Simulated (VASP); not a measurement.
# KVF3 (Pm-3m) in VASP: notebook

Runs on KVF3. Level: PBEsol. Tasks: single point.

All numbers are computed with VASP 6.6.1; they aren't measurements. Logs are shortened: lines on timing, memory, paths and dates and some standing lists are left out, and cuts for length are marked.

## (1) The cell of the first run

Symmetry: Pm-3m, No. 221, cubic system. The conventional cell has a = 4.106 Å, b = 4.106 Å, c = 4.106 Å, α = 90.00°, β = 90.00°, γ = 90.00°. K (site symmetry m-3m) has 12 F at 2.90 Å and 8 V at 3.56 Å within 3.8 Å. Within 2.7 Å of V (site symmetry m-3m) lie 6 F at 2.05 Å. F (site symmetry 4/mmm) has 2 V at 2.05 Å within 2.7 Å.

## (2) Single point, PBEsol, collinear spin, ferromagnetic start

File INCAR:

```
ALGO = Normal
EDIFF = 1E-7
ENCUT = 520
GGA = PS
ISIF = 2
ISMEAR = 0
ISPIN = 2
LASPH = T
LCHARG = F
LMAXMIX = 4
LORBIT = 11
LREAL = F
LWAVE = F
MAGMOM = 0 2.41 0 0 0
NBANDS = 34
NELM = 150
PREC = Accurate
SIGMA = 0.02
```

File KPOINTS:

```
k-points
0
Gamma
  10 10 10
```

File POSCAR:

```
KVF3
1.0
    4.1060478417      0.0000000000      0.0000000000
    0.0000000000      4.1060478417      0.0000000000
    0.0000000000      0.0000000000      4.1060478417
K V F
1 1 3
Direct
    0.0000000000      0.0000000000      0.0000000000
    0.5000000000      0.5000000000      0.5000000000
    0.5000000000      0.5000000000      0.0000000000
    0.0000000000      0.5000000000      0.5000000000
    0.5000000000      0.0000000000      0.5000000000
```

Potentials or basis: VASP PAW PBE potentials, release 64 (K_sv, V_sv, F).

The run is started by

```bash
cat potpaw_PBE.64/K_sv/POTCAR potpaw_PBE.64/V_sv/POTCAR potpaw_PBE.64/F/POTCAR > POTCAR
mpirun -np 1 vasp_std > vasp.out
```

OUTCAR:

```text
EDIFF = 1E-7
   ENCUT = 520
   GGA = PS
   ISIF = 2
   ISMEAR = 0
   ISPIN = 2
   LASPH = T
   LORBIT = 11
   LREAL = F
   NELM = 150
   PREC = Accurate

 ion  position               nearest neighbor table
   1  0.000  0.000  0.000-
   2  0.500  0.500  0.500-   3 2.05   4 2.05   5 2.05   3 2.05   5 2.05   4 2.05
   3  0.500  0.500  0.000-   2 2.05   2 2.05
   4  0.000  0.500  0.500-   2 2.05   2 2.05
   5  0.500  0.000  0.500-   2 2.05   2 2.05

  LATTYP: Found a simple cubic cell.
 ALAT       =     4.1060478417

  Lattice vectors:

 A1 = (   4.1060478417,   0.0000000000,   0.0000000000)
 A2 = (   0.0000000000,   4.1060478417,   0.0000000000)
 A3 = (   0.0000000000,   0.0000000000,   4.1060478417)

Analysis of symmetry for initial positions (statically):
=====================================================================
 Subroutine PRICEL returns:
 Original cell was already a primitive cell.

 Routine SETGRP: Setting up the symmetry group for a
 simple cubic supercell.

 Subroutine GETGRP returns: Found 48 space group operations
 (whereof 48 operations were pure point group operations)
 out of a pool of 48 trial point group operations.

The static configuration has the point symmetry O_h .

Analysis of symmetry for dynamics (positions and initial velocities):
=====================================================================
 Subroutine PRICEL returns:
 Original cell was already a primitive cell.

 Routine SETGRP: Setting up the symmetry group for a
 simple cubic supercell.

 Subroutine GETGRP returns: Found 48 space group operations
 (whereof 48 operations were pure point group operations)
 out of a pool of 48 trial point group operations.

The dynamic configuration has the point symmetry O_h .

Analysis of structural, dynamic, and magnetic symmetry:
=====================================================================
 Subroutine PRICEL returns:
 Original cell was already a primitive cell.

 Routine SETGRP: Setting up the symmetry group for a
 simple cubic supercell.

 Subroutine GETGRP returns: Found 48 space group operations
 (whereof 48 operations were pure point group operations)
 out of a pool of 48 trial point group operations.

The overall configuration has the point symmetry O_h .

[... 130 lines left out ...]
   LHFCALC =     F    Hartree Fock is set to
   AEXX    =    0.0000 exact exchange contribution
   IVDW    =     0    specifies the selected vdW correction
   LEPSILON=     F    determine dielectric tensor
   LRPA    =     F    only Hartree local field effects (RPA)
 spin polarized calculation
 Gauss-broadening in eV      SIGMA  =   0.02
  energy-cutoff  :      520.00
  volume of cell :       69.23
 maximum number of plane-waves:      1888
 NGX is ok and might be reduce to    32
   NGX = 15   NGY = 15   NGZ = 15

 number of electron      43.0000036 magnetization       3.0000124

 Free energy of the ion-electron system (eV)
  ---------------------------------------------------
  ext. energy  EPLUGINS =         0.00000000
  ---------------------------------------------------
  free energy    TOTEN  =       -29.59452041 eV

  energy without entropy =      -29.59452041  energy(sigma->0) =      -29.59452041

 E-fermi :   5.1887     XC(G=0): -10.0398

 val. band max:        4.9415545981   @ k =   0.5000   0.5000   0.5000
 cond. band min:       5.5194792074   @ k =   0.0000   0.0000   0.0000
 fundamental gap:      0.5779246093
 Fermi energy:         5.1886502234

 spin component 1

 k-point     1 :       0.0000    0.0000    0.0000
  band No.  band energies     occupation
      1     -60.1964      1.00000
      2     -34.2519      1.00000
      3     -34.2518      1.00000
      4     -34.2517      1.00000
      5     -26.8485      1.00000
      6     -21.1744      1.00000
[... 853 lines left out ...]
     32      12.8129      0.00000
     33      14.5844      0.00000

 [... further k-points ...]

 spin component 2

 k-point     1 :       0.0000    0.0000    0.0000
  band No.  band energies     occupation
      1     -57.6095      1.00000
      2     -31.6985      1.00000
      3     -31.6985      1.00000
      4     -31.6985      1.00000
      5     -26.8445      1.00000
      6     -21.0920      1.00000
[... 853 lines left out ...]
     32      13.3518      0.00000
     33      15.1939      0.00000

 [... further k-points ...]

 [bands above 33 left out]

------------------------ aborting loop because EDIFF is reached ----------------------------------------

  FORCE on cell =-STRESS in cart. coord.  units (eV):
  Direction    XX          YY          ZZ          XY          YZ          ZX
  --------------------------------------------------------------------------------------
  -------------------------------------------------------------------------------------
  Total        0.0671215      0.0671215      0.0671215      0.0000000     -0.0000000      0.0000000
  in kB        1.5534610      1.5534610      1.5534610      0.0000000     -0.0000000      0.0000000
  external PRESSURE =       1.5534610 kB  Pullay stress =       0.0000000 kB

 VOLUME and BASIS-vectors are now :
 -----------------------------------------------------------------------------
  energy-cutoff  :      520.00
  volume of cell :       69.23
      direct lattice vectors                 reciprocal lattice vectors
     4.106047842  0.000000000  0.000000000     0.243543193  0.000000000  0.000000000
     0.000000000  4.106047842  0.000000000     0.000000000  0.243543193  0.000000000
     0.000000000  0.000000000  4.106047842     0.000000000  0.000000000  0.243543193

 POSITION                                       TOTAL-FORCE (eV/Angst)
 -----------------------------------------------------------------------------------
      0.00000      0.00000      0.00000         0.000000      0.000000      0.000000
      2.05302      2.05302      2.05302         0.000000      0.000000      0.000000
      2.05302      2.05302      0.00000         0.000000      0.000000      0.000000
      0.00000      2.05302      2.05302         0.000000      0.000000      0.000000
      2.05302      0.00000      2.05302         0.000000      0.000000      0.000000
 -----------------------------------------------------------------------------------
    total drift:                                0.000000     -0.000000     -0.000000

  FREE ENERGIE OF THE ION-ELECTRON SYSTEM (eV)
  ---------------------------------------------------
  free  energy   TOTEN  =       -29.5945204123 eV

  energy  without entropy=      -29.5945204123  energy(sigma->0) =      -29.59452041

 total charge

# of ion       s       p       d       tot
------------------------------------------
    1        1.952   5.570   0.025   7.547
    2        2.140   6.129   3.165  11.434
    3        1.727   4.369   0.000   6.096
    4        1.727   4.369   0.000   6.096
    5        1.727   4.369   0.000   6.096
--------------------------------------------------
tot          9.273  24.808   3.189  37.271

 magnetization (x)

# of ion       s       p       d       tot
------------------------------------------
    1       -0.000   0.001   0.003   0.004
    2        0.012   0.012   2.626   2.651
    3       -0.001   0.023   0.000   0.022
    4       -0.001   0.023   0.000   0.022
    5       -0.001   0.023   0.000   0.022
--------------------------------------------------
tot          0.009   0.082   2.629   2.720
```

OSZICAR:

```text
N       E                     dE             d eps       ncg     rms          rms(c)
DAV:   1     0.465944478282E+03    0.46594E+03   -0.24005E+04  7616   0.130E+03
DAV:   2    -0.516666001718E+01   -0.47111E+03   -0.45225E+03  8412   0.404E+02
DAV:   3    -0.308149339462E+02   -0.25648E+02   -0.25356E+02  9232   0.100E+02
DAV:   4    -0.314444801380E+02   -0.62955E+00   -0.62482E+00 11658   0.128E+01
DAV:   5    -0.314487258681E+02   -0.42457E-02   -0.42435E-02  9086   0.103E+00    0.169E+01
DAV:   6    -0.295629724883E+02    0.18858E+01   -0.95729E+00  8828   0.235E+01    0.829E+00
DAV:   7    -0.295920913700E+02   -0.29119E-01   -0.86274E-01  8588   0.763E+00    0.665E+00
DAV:   8    -0.295805770770E+02    0.11514E-01   -0.18168E-01  9330   0.298E+00    0.275E+00
DAV:   9    -0.295901356454E+02   -0.95586E-02   -0.34022E-02  8990   0.150E+00    0.870E-01
DAV:  10    -0.295941987238E+02   -0.40631E-02   -0.73147E-03  9544   0.547E-01    0.173E-01
DAV:  11    -0.295943079006E+02   -0.10918E-03   -0.43531E-04  8860   0.152E-01    0.107E-01
DAV:  12    -0.295944596737E+02   -0.15177E-03   -0.16643E-04  9042   0.862E-02    0.585E-02
DAV:  13    -0.295945124796E+02   -0.52806E-04   -0.52589E-05  9460   0.450E-02    0.276E-02
DAV:  14    -0.295945191178E+02   -0.66382E-05   -0.43421E-06  9070   0.133E-02    0.665E-03
DAV:  15    -0.295945203487E+02   -0.12309E-05   -0.12403E-06  8386   0.720E-03    0.282E-03
DAV:  16    -0.295945204123E+02   -0.63550E-07   -0.11737E-07  7014   0.224E-03
   1 F= -.29594520E+02 E0= -.29594520E+02  d E =-.744351E-71  mag=     3.0000
```

stdout:

```text
POSCAR found type information on POSCAR K V F
 POSCAR found :  3 types and       5 ions
 scaLAPACK will be used
 -----------------------------------------------------------------------------
|                                                                             |
|                                                                             |
|     You enforced a specific xc type in the INCAR file but a different       |
|     I HOPE YOU KNOW WHAT YOU ARE DOING!                                     |
|                                                                             |
 -----------------------------------------------------------------------------

 LDA part: xc-table for (Slater+PW92), standard interpolation
 POSCAR, INCAR and KPOINTS ok, starting setup
 FFT: planning ... GRIDC
 FFT: planning ... GRID_SOFT
 FFT: planning ... GRID
 WAVECAR not read
 entering main loop
```

Wall time 79 s (1 thread of Intel Xeon 6975P-C (Granite Rapids), shared host); peak memory 0.34 GiB.

Results:

| Quantity | Value |
| --- | --- |
| Free energy | -29.5945 eV |
| Pressure | 0.2 GPa |
| Band gap on the k mesh | 0.58 eV (least direct gap 0.98 eV) |
| Net moment | 3.00 μB per cell |
| Site moments | K +0.00; V +2.65; F +0.02 μB |
| Valence electrons inside the program's atomic spheres | K 7.55; V 11.43; F 6.10 |

Caveat: the PAW data sets were made with another functional, which shifts forces and pressure a little. A k mesh can miss the band edges.

## (3) Single point, PBEsol, collinear spin, ferromagnetic start

File INCAR:

```
SYSTEM = KVF3
PREC = Accurate ; ENCUT = 520
EDIFF = 1E-6 ; ISMEAR = 0
SIGMA = 0.02 ; LREAL = .False.
LASPH = .True. ; NELM = 150
ALGO = Normal ; ISIF = 2
LWAVE = .False. ; LCHARG = .True.
ISPIN = 2 ; MAGMOM = 0 2.4 0 0 0
LORBIT = 11 ; LMAXMIX = 4
GGA = PS ; LELF = .True.
LVHAR = .True. ; NBANDS = 34
```

File KPOINTS:

```
Automatic mesh
0
Gamma
  10 10 10
  0 0 0
```

POSCAR is that of step 2.

Potentials or basis: VASP PAW PBE potentials, release 64 (K_sv, V_sv, F).

The run is started by

```bash
cat potpaw_PBE.64/K_sv/POTCAR potpaw_PBE.64/V_sv/POTCAR potpaw_PBE.64/F/POTCAR > POTCAR
mpirun -np 1 vasp_std > vasp.out
```

Wall time 76 s (1 thread of Intel Xeon 6975P-C (Granite Rapids), shared host); peak memory 0.33 GiB.

Results (log left out):

```yaml
Free_energy: -29.5945 eV
Pressure: 0.2 GPa
Band_gap_on_the_k_mesh: 0.58 eV (least direct gap 0.98 eV)
Net_moment: 3.00 μB per cell
Site_moments: K +0.00; V +2.65; F +0.02 μB
Valence_electrons_inside_the_program's_atomic_spheres: K 7.55; V 11.43; F 6.10
```

Levels at points of the mesh, in eV from the valence-band top:
Spin up:
| k point | band 20 | band 21 | band 22 | band 23 | band 24 | band 25 | band 26 | band 27 |
| --- | --- | --- | --- | --- | --- | --- | --- | --- |
| (0.00, 0.00, 0.00) | -6.71 | -1.26 | -1.26 | -1.26 | 0.58 | 0.58 | 0.58 | 3.76 |
| (0.50, 0.00, 0.00) | -6.86 | -1.19 | -0.51 | -0.51 | 0.62 | 1.43 | 3.25 | 4.30 |
| (0.50, 0.50, 0.00) | -6.39 | -0.51 | -0.51 | -0.02 | 0.97 | 2.80 | 4.51 | 5.08 |
| (0.50, 0.50, 0.50) | -6.37 | 0.00 | 0.00 | 0.00 | 2.80 | 2.80 | 3.96 | 3.96 |
Spin down:
| k point | band 18 | band 19 | band 20 | band 21 | band 22 | band 23 |
| --- | --- | --- | --- | --- | --- | --- |
| (0.00, 0.00, 0.00) | -6.65 | -6.65 | -6.65 | 0.95 | 1.48 | 1.48 |
| (0.50, 0.00, 0.00) | -7.04 | -6.79 | -6.79 | 1.64 | 2.14 | 2.27 |
| (0.50, 0.50, 0.00) | -7.07 | -7.07 | -6.29 | 2.23 | 2.23 | 2.41 |
| (0.50, 0.50, 0.50) | -6.28 | -6.28 | -6.28 | 2.82 | 2.83 | 2.83 |

Caveat: the PAW data sets were made with another functional, which shifts forces and pressure a little. A k mesh can miss the band edges.
